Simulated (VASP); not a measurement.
# B2W (P6/mmm) in VASP: further runs

The runs below take B2W through single point, with PBEsol.

All numbers are computed with VASP 6.6.1; they aren't measurements. Logs are shortened: lines on timing, memory, paths and dates and some standing lists are left out, and cuts for length are marked.

### Step 1. The crystal as given

Symmetry: P6/mmm, No. 191, hexagonal system. The conventional cell has a = 2.958 Å, b = 2.958 Å, c = 3.227 Å, α = 90.00°, β = 90.00°, γ = 120.00°. Around B (site symmetry -6m2) lie 3 B at 1.71 Å. W (site symmetry 6/mmm) has 12 B at 2.35 Å as nearest neighbours.

### Step 2. Single point, PBEsol

Contents of INCAR:

```
SYSTEM = B2W
  PREC = Accurate
  ENCUT = 520
  EDIFF = 1E-6
  ISMEAR = 0
  SIGMA = 0.1
  LREAL = .FALSE.
  LASPH = .TRUE.
  NELM = 60
  ALGO = Normal
  ISIF = 2
  LWAVE = .FALSE.
  LCHARG = .FALSE.
  GGA = PS
  NBANDS = 17
```

Contents of KPOINTS:

```
Automatic mesh
0
G
  18 18 12
  0 0 0
```

Contents of POSCAR:

```
B2W
1.0
    2.9584117775      0.0000000000      0.0000000000
   -1.4792058887      2.5620597541      0.0000000000
    0.0000000000      0.0000000000      3.2273936845
B W
2 1
Direct
    0.3333333333      0.6666666667      0.5000000000
    0.6666666667      0.3333333333      0.5000000000
    0.0000000000      0.0000000000      0.0000000000
```

Potentials or basis: VASP PAW PBE potentials, release 64 (B, W_sv).

Launch:

```sh
$ cat potpaw_PBE.64/B/POTCAR potpaw_PBE.64/W_sv/POTCAR > POTCAR
$ mpirun -np 1 vasp_std > vasp.out
```

OUTCAR:

```text
SYSTEM = B2W
   PREC = Accurate
   ENCUT = 520
   EDIFF = 1E-6
   ISMEAR = 0
   LREAL = .FALSE.
   LASPH = .TRUE.
   NELM = 60
   ISIF = 2
   GGA = PS

 ion  position               nearest neighbor table
   1  0.333  0.667  0.500-   2 1.71   2 1.71   2 1.71   3 2.35   3 2.35   3 2.35   3 2.35   3 2.35
                             3 2.35
   2  0.667  0.333  0.500-   1 1.71   1 1.71   1 1.71   3 2.35   3 2.35   3 2.35   3 2.35   3 2.35
                             3 2.35
   3  0.000  0.000  0.000-   1 2.35   2 2.35   1 2.35   2 2.35   1 2.35   1 2.35   2 2.35   2 2.35
                             2 2.35   2 2.35   1 2.35   1 2.35

  LATTYP: Found a hexagonal cell.
 ALAT       =     2.9584117775
 C/A-ratio  =     1.0909210506

  Lattice vectors:

 A1 = (   2.9584117775,   0.0000000000,   0.0000000000)
 A2 = (  -1.4792058887,   2.5620597541,   0.0000000000)
 A3 = (   0.0000000000,   0.0000000000,   3.2273936845)

Analysis of symmetry for initial positions (statically):
=====================================================================
 Subroutine PRICEL returns:
 Original cell was already a primitive cell.

 Routine SETGRP: Setting up the symmetry group for a
 hexagonal supercell.

 Subroutine GETGRP returns: Found 24 space group operations
 (whereof 24 operations were pure point group operations)
 out of a pool of 24 trial point group operations.

The static configuration has the point symmetry D_6h.

Analysis of symmetry for dynamics (positions and initial velocities):
=====================================================================
 Subroutine PRICEL returns:
 Original cell was already a primitive cell.

 Routine SETGRP: Setting up the symmetry group for a
 hexagonal supercell.

 Subroutine GETGRP returns: Found 24 space group operations
 (whereof 24 operations were pure point group operations)
 out of a pool of 24 trial point group operations.

The dynamic configuration has the point symmetry D_6h.

 Subroutine INISYM returns: Found 24 space group operations
 (whereof 24 operations are pure point group operations),
 and found     1 'primitive' translations

----------------------------------------------------------------------------------------

                                     Primitive cell

  volume of cell :      24.4624

  direct lattice vectors                    reciprocal lattice vectors
     2.958411777  0.000000000  0.000000000     0.338019206  0.195155480  0.000000000
    -1.479205889  2.562059754  0.000000000     0.000000000  0.390310959  0.000000000
     0.000000000  0.000000000  3.227393684     0.000000000  0.000000000  0.309847542

  length of vectors
     2.958411777  2.958411777  3.227393684     0.390310959  0.390310959  0.309847542

  position of ions in fractional coordinates (direct lattice)
     0.333333333  0.666666667  0.500000000
     0.666666667  0.333333333  0.500000000
     0.000000000  0.000000000  0.000000000

  ion indices of the primitive-cell ions
   primitive index   ion index
                 1           1
                 2           2
                 3           3

----------------------------------------------------------------------------------------

 KPOINTS: Automatic mesh

Automatic generation of k-mesh.
 Grid dimensions read from file:
 generate k-points for:   18   18   12

 Generating k-lattice:

  Cartesian coordinates                     Fractional coordinates (reciprocal lattice)
     0.018778845  0.010841971  0.000000000     0.055555556  0.000000000  0.000000000
     0.000000000  0.021683942  0.000000000     0.000000000  0.055555556  0.000000000
     0.000000000  0.000000000  0.025820628     0.000000000  0.000000000  0.083333333

  Length of vectors
     0.021683942  0.021683942  0.025820628

  Shift w.r.t. Gamma in fractional coordinates (k-lattice)
     0.000000000  0.000000000  0.000000000

 Subroutine IBZKPT returns following result:
 ===========================================

 Found    259 irreducible k-points:

 Following reciprocal coordinates:
            Coordinates               Weight
  0.000000  0.000000  0.000000      1.000000
  0.055556  0.000000  0.000000      6.000000
  0.111111  0.000000  0.000000      6.000000
  0.166667 -0.000000  0.000000      6.000000
  0.222222 -0.000000  0.000000      6.000000
  0.277778 -0.000000  0.000000      6.000000
[... 16 lines left out ...]
  0.333333  0.111111  0.000000     12.000000
  0.388889  0.111111  0.000000     12.000000
 [... further k-points ...]
   k-points           NKPTS =    259   k-points in BZ     NKDIM =    259   number of bands    NBANDS=     17
   number of dos      NEDOS =    301   number of ions     NIONS =      3
   total plane-waves  NPLWV =  13824
   dimension x,y,z NGX =    24 NGY =   24 NGZ =   24
   dimension x,y,z NGXF=    48 NGYF=   48 NGZF=   48
   ions per type =               2   1
   NGX,Y,Z   is equivalent  to a cutoff of  13.49, 13.49, 12.36 a.u.
   NGXF,Y,Z  is equivalent  to a cutoff of  26.97, 26.97, 24.73 a.u.
 SYSTEM =  B2W
   PREC   = accura    normal or accurate (medium, high low for compatibility)
   ISTART =      0    job   : 0-new  1-cont  2-samecut
   ICHARG =      2    charge: 1-file 2-atom 10-const
   ISPIN  =      1    spin polarized calculation?
   LNONCOLLINEAR =      F non collinear calculations
   LSORBIT =      F    spin-orbit coupling
   LASPH  =      T    aspherical Exc in radial PAW
   ENCUT  =  520.0 eV  38.22 Ry    6.18 a.u.   5.50  5.50  6.00*2*pi/ulx,y,z
   NELM   =     60;   NELMIN=  2; NELMDL= -5     # of ELM steps
   EDIFF  = 0.1E-05   stopping-criterion for ELM
   LREAL  =      F    real-space projection
   EDIFFG = 0.1E-04   stopping-criterion for IOM
   NSW    =      0    number of steps for IOM
   IBRION =     -1    ionic relax: 0-MD 1-quasi-New 2-CG
   NFREE  =      0    steps in history (QN), initial steepest desc. (CG)
   ISIF   =      2    stress and relaxation
   ISYM   =      2    0-nonsym 1-usesym 2-fastsym
   POTIM  = 0.5000    time-step for ionic-motion
   TEBEG  =    0.0;   TEEND  =   0.0 temperature during run
   PSTRESS=    0.0 pullay stress
   NELECT =      20.0000    total number of electrons
   NUPDOWN=      -1.0000    fix difference up-down
   EMIN   =  10.00;   EMAX   =-10.00  energy-range for DOS
   EFERMI =   0.00;   METHOD = LEGACY
   ISMEAR =     0;   SIGMA  =   0.10  broadening in eV -4-tet -1-fermi 0-gaus
   EFERMI_NEDOS =   21; number of points for ismear=-14 and -15
   IALGO  =     38    algorithm
   IMIX   =      4    mixing-type and parameters
     AMIX     =   0.40;   BMIX     =  1.00
     AMIX_MAG =   1.60;   BMIX_MAG =  1.00
  volume/ion in A,a.u.               =       8.15        55.03
  Fermi-wavevector in a.u.,A,eV,Ry     =   1.530799  2.892791 31.883160  2.343346
  Thomas-Fermi vector in A             =   2.638232
   LORBIT       =      0    0 simple, 1 ext, 2 COOP (PROOUT), +10 PAW based schemes
   GGA     = PS    functional components
   LHFCALC =     F    Hartree Fock is set to
   AEXX    =    0.0000 exact exchange contribution
   IVDW    =     0    specifies the selected vdW correction
   LEPSILON=     F    determine dielectric tensor
   LRPA    =     F    only Hartree local field effects (RPA)
 non-spin polarized calculation
 Gauss-broadening in eV      SIGMA  =   0.10
  energy-cutoff  :      520.00
  volume of cell :       24.46
 maximum number of plane-waves:       690
 NGX is ok and might be reduce to    24
   NGX = 11   NGY = 11   NGZ = 13

 number of electron      20.0000002 magnetization

 Free energy of the ion-electron system (eV)
  ---------------------------------------------------
  ext. energy  EPLUGINS =         0.00000000
  ---------------------------------------------------
  free energy    TOTEN  =       -28.14895182 eV

  energy without entropy =      -28.14255700  energy(sigma->0) =      -28.14575441

 E-fermi :  13.1081     XC(G=0): -14.0385

 val. band max:       13.1048752368   @ k =   0.1111   0.1111   0.2500
 cond. band min:      13.1081450637   @ k =   0.2778   0.2778   0.2500
 fundamental gap:      0.0032698268
 Fermi energy:        13.1080606572

 k-point     1 :       0.0000    0.0000    0.0000
  band No.  band energies     occupation
      1     -61.8984      2.00000
      2     -26.3046      2.00000
      3     -25.8913      2.00000
      4     -25.8913      2.00000
      5      -3.4254      2.00000
      6       6.9346      2.00000
[... 9 lines left out ...]
     16      18.1244      0.00000
     17      21.1805      0.00000

 k-point     2 :       0.0556    0.0000    0.0000
  band No.  band energies     occupation
      1     -61.8969      2.00000
      2     -26.3011      2.00000
      3     -25.9137      2.00000
      4     -25.8964      2.00000
      5      -3.3512      2.00000
      6       6.9999      2.00000
[... 9 lines left out ...]
     16      18.4001      0.00000
     17      20.9073      0.00000

 k-point     3 :       0.1111    0.0000    0.0000
  band No.  band energies     occupation
      1     -61.8928      2.00000
      2     -26.2910      2.00000
      3     -25.9780      2.00000
      4     -25.9112      2.00000
      5      -3.1325      2.00000
      6       7.0215      2.00000
[... 9 lines left out ...]
     16      19.1421      0.00000
     17      20.2847      0.00000

 k-point     4 :       0.1667   -0.0000    0.0000
  band No.  band energies     occupation
      1     -61.8865      2.00000
      2     -26.2754      2.00000
      3     -26.0752      2.00000
      4     -25.9338      2.00000
      5      -2.7802      2.00000
      6       6.3783      2.00000
[... 9 lines left out ...]
     16      20.2268      0.00000
     17      20.2688      0.00000

 k-point     5 :       0.2222   -0.0000    0.0000
  band No.  band energies     occupation
      1     -61.8788      2.00000
      2     -26.2562      2.00000
      3     -26.1925      2.00000
      4     -25.9614      2.00000
      5      -2.3106      2.00000
      6       5.6297      2.00000
[... 9 lines left out ...]
     16      21.5397      0.00000
     17      21.7222      0.00000

 k-point     6 :       0.2778   -0.0000    0.0000
  band No.  band energies     occupation
      1     -61.8705      2.00000
      2     -26.3151      2.00000
      3     -26.2357      2.00000
      4     -25.9906      2.00000
      5      -1.7434      2.00000
      6       4.8351      2.00000
[... 9 lines left out ...]
     16      22.9641      0.00000
     17      23.2807      0.00000

 k-point     7 :       0.3333   -0.0000    0.0000
  band No.  band energies     occupation
      1     -61.8628      2.00000
      2     -26.4283      2.00000
      3     -26.2164      2.00000
      4     -26.0178      2.00000
      5      -1.1012      2.00000
      6       4.0252      2.00000
[... 9 lines left out ...]
     16      22.6719      0.00000
     17      24.3937      0.00000

 k-point     8 :       0.3889    0.0000    0.0000
  band No.  band energies     occupation
      1     -61.8565      2.00000
      2     -26.5193      2.00000
      3     -26.2006      2.00000
      4     -26.0399      2.00000
      5      -0.4148      2.00000
      6       3.2255      2.00000
[... 9 lines left out ...]
     16      21.6352      0.00000
     17      25.7011      0.00000
[... 203 lines left out ...]
      1     -61.8830      2.00000
      2     -26.2667      2.00000
      3     -26.1207      2.00000
      4     -25.9542      2.00000
      5      -2.5739      2.00000
      6       6.1308      2.00000
[... 9 lines left out ...]
     16      20.4047      0.00000
     17      21.0097      0.00000

 k-point    20 :       0.1667    0.1111    0.0000
  band No.  band energies     occupation
      1     -61.8758      2.00000
      2     -26.2487      2.00000
      3     -26.2220      2.00000
      4     -25.9886      2.00000
      5      -2.1111      2.00000
      6       5.5127      2.00000
[... 9 lines left out ...]
     16      21.3688      0.00000
     17      22.4223      0.00000

 k-point    21 :       0.2222    0.1111    0.0000
  band No.  band energies     occupation
      1     -61.8680      2.00000
      2     -26.3276      2.00000
      3     -26.2294      2.00000
      4     -26.0255      2.00000
      5      -1.5483      2.00000
      6       4.8249      2.00000
[... 9 lines left out ...]
     16      22.4607      0.00000
     17      23.4737      0.00000

 k-point    22 :       0.2778    0.1111    0.0000
  band No.  band energies     occupation
      1     -61.8607      2.00000
      2     -26.4252      2.00000
      3     -26.2113      2.00000
      4     -26.0603      2.00000
      5      -0.9061      2.00000
      6       4.0863      2.00000
[... 9 lines left out ...]
     16      22.8063      0.00000
     17      23.9037      0.00000

 k-point    23 :       0.3333    0.1111    0.0000
  band No.  band energies     occupation
      1     -61.8548      2.00000
      2     -26.5037      2.00000
      3     -26.1964      2.00000
      4     -26.0885      2.00000
      5      -0.2125      2.00000
      6       3.3211      2.00000
[... 9 lines left out ...]
     16      22.0451      0.00000
     17      25.0767      0.00000

 k-point    24 :       0.3889    0.1111    0.0000
  band No.  band energies     occupation
      1     -61.8509      2.00000
      2     -26.5544      2.00000
      3     -26.1867      2.00000
      4     -26.1069      2.00000
      5       0.4716      2.00000
      6       2.5912      2.00000
[... 9 lines left out ...]
     16      22.1733      0.00000
     17      26.1401      0.00000

 [... further k-points ...]
[... 5 lines left out ...]
  --------------------------------------------------------------------------------------
  -------------------------------------------------------------------------------------
  Total        3.8040753      3.8040753      3.7758763      0.0000000     -0.0000000     -0.0000000
  in kB      249.1494094    249.1494094    247.3025060      0.0000000     -0.0000000     -0.0000000
  external PRESSURE =     248.5337749 kB  Pullay stress =       0.0000000 kB

 VOLUME and BASIS-vectors are now :
 -----------------------------------------------------------------------------
  energy-cutoff  :      520.00
  volume of cell :       24.46
      direct lattice vectors                 reciprocal lattice vectors
     2.958411777  0.000000000  0.000000000     0.338019206  0.195155480  0.000000000
    -1.479205889  2.562059754  0.000000000     0.000000000  0.390310959  0.000000000
     0.000000000  0.000000000  3.227393684     0.000000000  0.000000000  0.309847542

 POSITION                                       TOTAL-FORCE (eV/Angst)
 -----------------------------------------------------------------------------------
     -0.00000      1.70804      1.61370        -0.000000      0.000000     -0.000000
      1.47921      0.85402      1.61370         0.000000      0.000000      0.000000
      0.00000      0.00000      0.00000        -0.000000      0.000000      0.000000
 -----------------------------------------------------------------------------------
    total drift:                               -0.000000      0.000000      0.000000

  FREE ENERGIE OF THE ION-ELECTRON SYSTEM (eV)
  ---------------------------------------------------
  free  energy   TOTEN  =       -28.1489518181 eV

  energy  without entropy=      -28.1425570018  energy(sigma->0) =      -28.14575441
```

Wall time 23 s (1 thread of Intel Xeon 6975P-C (Granite Rapids), shared host); peak memory 0.22 GiB.

Results:

```yaml
Free_energy: -28.1490 eV
Pressure: 24.9 GPa
Band_gap_on_the_k_mesh: none (metal or under the smearing width)
```

Caveat: so large a pressure means that the cell lies far from this level's equilibrium, or that cutoff or potentials fall short; the potentials were made for another functional, which shifts forces and pressure. Spin-orbit coupling is left out, which matters for the levels of W.

### Step 3. Single point, PBEsol

This run uses another cell than the first one, of 8.41 Å³/atom, 1.032 times its volume.

Contents of INCAR:

```
  PREC = Accurate
  ENCUT = 520
  EDIFF = 1E-6
  ISMEAR = 0
  SIGMA = 0.1
  LREAL = F
  LASPH = T
  NELM = 100
  ALGO = Normal
  ISIF = 2
  LWAVE = F
  LCHARG = F
  GGA = PS
  NBANDS = 17
```

Contents of KPOINTS:

```
Automatic mesh
0
Gamma
  18 18 12
```

Contents of POSCAR:

```
B2W
1.0
    2.9842758856      0.0000000000      0.0000000000
   -1.4921379428      2.5844587288      0.0000000000
    0.0000000000      0.0000000000      3.2729180537
B W
2 1
Direct
    0.3333333333      0.6666666667      0.5000000000
    0.6666666667      0.3333333333      0.5000000000
    0.0000000000      0.0000000000      0.0000000000
```

Potentials or basis: VASP PAW PBE potentials, release 64 (B, W_sv).

Launch:

```sh
$ cat potpaw_PBE.64/B/POTCAR potpaw_PBE.64/W_sv/POTCAR > POTCAR
$ mpirun -np 1 vasp_std > vasp.out
```

Run time: 23 s. Hardware: 1 thread of Intel Xeon 6975P-C (Granite Rapids), shared host; peak memory 0.22 GiB.

The run converged. Its results:

```
Free energy            : -28.2384 eV
Pressure               : 12.0 GPa
Band gap on the k mesh : none (metal or under the smearing width)
```

Stress tensor (GPa, compression positive):
```
12.00  0.00  0.00
 0.00 12.00  0.00
 0.00  0.00 11.86
```

Levels at points of the mesh, in eV from the Fermi level:
```tsv
k point	band 7	band 8	band 9	band 10	band 11	band 12	band 13	band 14
(0.00, 0.00, 0.00)	-5.22	-5.22	-4.39	0.49	0.49	2.60	2.60	4.16
(0.50, 0.00, 0.00)	-6.67	-5.82	-5.00	-0.62	1.19	2.21	2.93	5.27
(0.00, 0.00, 0.50)	-2.57	-2.57	-2.35	-2.35	-2.32	-2.32	-0.65	4.42
(0.50, 0.00, 0.50)	-7.51	-7.25	-4.67	1.08	2.57	3.54	4.88	4.90
```

Caveat: the PAW data sets were made with another functional, which shifts forces and pressure a little. The run has no spin-orbit coupling, so splittings on W are missing.

### Step 4. Single point, PBEsol

This run uses another cell than the first one, of 8.67 Å³/atom, 1.064 times its volume.

Contents of INCAR:

```
ALGO = Normal ; EDIFF = 1E-6
ENCUT = 520 ; GGA = PS
ISIF = 2 ; ISMEAR = 0
LASPH = True ; LCHARG = True
LELF = True ; LREAL = False
LVHAR = True ; LWAVE = False
NBANDS = 17 ; NELM = 80
PREC = Accurate ; SIGMA = 0.1
```

Contents of KPOINTS:

```
k-points
0
Gamma
  18 18 12
```

Contents of POSCAR:

```
B2W
1.0
    3.0098598485      0.0000000000      0.0000000000
   -1.5049299243      2.6066150907      0.0000000000
    0.0000000000      0.0000000000      3.3170253429
B W
2 1
Direct
    0.3333333333      0.6666666667      0.5000000000
    0.6666666667      0.3333333333      0.5000000000
    0.0000000000      0.0000000000      0.0000000000
```

Launch:

```sh
$ cat potpaw_PBE.64/B/POTCAR potpaw_PBE.64/W_sv/POTCAR > POTCAR
$ mpirun -np 1 vasp_std > vasp.out
```

Wall time 29 s (1 thread of Intel Xeon 6975P-C (Granite Rapids), shared host); peak memory 0.23 GiB.

The run converged. Its results:

| Item | Value |
| --- | --- |
| Free energy | -28.2695 eV |
| Pressure | 0.9 GPa |
| Band gap on the k mesh | none (metal or under the smearing width) |

Stress tensor (GPa, compression positive):
```
0.90 0.00 0.00
0.00 0.90 0.00
0.00 0.00 0.82
```

Levels at points of the mesh, in eV from the Fermi level:
```
           k point  band 6  band 7  band 8  band 9  band 10  band 11  band 12  band 13  band 14  band 15
(0.00, 0.00, 0.00)   -5.75   -5.00   -5.00   -4.34     0.47     0.47     2.49     2.49     4.16     4.16
(0.50, 0.00, 0.00)  -10.72   -6.47   -5.59   -4.86    -0.60     1.19     2.16     2.83     5.15     6.33
(0.00, 0.00, 0.50)  -10.83   -2.41   -2.41   -2.24    -2.24    -2.21    -2.21    -0.71     4.48     8.19
(0.50, 0.00, 0.50)   -9.20   -7.26   -7.00   -4.60     0.97     2.49     3.48     4.61     4.67     5.21
```

Caveat: the PAW data sets were made with another functional, which shifts forces and pressure a little. The run has no spin-orbit coupling, so splittings on W are missing.

(Continued in part 2 of 2.)
